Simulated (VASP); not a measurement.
**TlF (strained database structure): one r²SCAN single-point calculation in two programs**

```
CELL_PARAMETERS angstrom
0.00000 2.75636 2.88618
2.75636 0.00000 2.88618
2.75636 2.75636 0.00000
ATOMIC_POSITIONS crystal
Tl 0.00000 0.00000 0.00000
F 0.50000 0.50000 0.50000
```

Datasets and cutoffs are each program's own. VASP's cell holds 20 valence electrons and the unnamed code's 20. The unnamed code's stress includes a Pulay correction; VASP's doesn't.

Cutoffs: 520 eV in VASP, 500 eV in the unnamed code. k meshes: 8×8×8 and 8×8×8.

```
                               VASP   unnamed
gap between bands v and c   2.42 eV   2.42 eV
         least direct gap   2.42 eV   2.42 eV
                 pressure  -0.6 GPa  -0.5 GPa
```

Band v is the last that the valence electrons fill when counted band by band, and c is the next. Levels in eV from the top of v, the unnamed code:

```json
{"point": "Γ", "v−1": "-2.65", "v": "-2.54", "c": "9.89", "c+1": "10.52"}
{"point": "X", "v−1": "-2.84", "v": "-2.33", "c": "4.43", "c+1": "7.27"}
{"point": "K", "v−1": "-2.67", "v": "-1.02", "c": "4.37", "c+1": "5.13"}
{"point": "L", "v−1": "-2.35", "v": "0.00", "c": "2.42", "c+1": "7.66"}
{"point": "W", "v−1": "-3.16", "v": "-0.76", "c": "4.82", "c+1": "5.30"}
```

VASP:

```tsv
point	v−1	v	c	c+1
Γ	-2.64	-2.53	9.88	10.52
X	-2.83	-2.34	4.43	7.27
K	-2.66	-1.03	4.37	5.14
L	-2.33	0.00	2.42	7.66
W	-3.15	-0.77	4.83	5.31
```

The r2SCAN single point behind this (2 atoms in its input) took 2.4 min (wall time) on one MPI rank of Intel Xeon Platinum 8488C. Command: `mpirun -np 1 vasp_std`. The host was shared, so the time is rough.
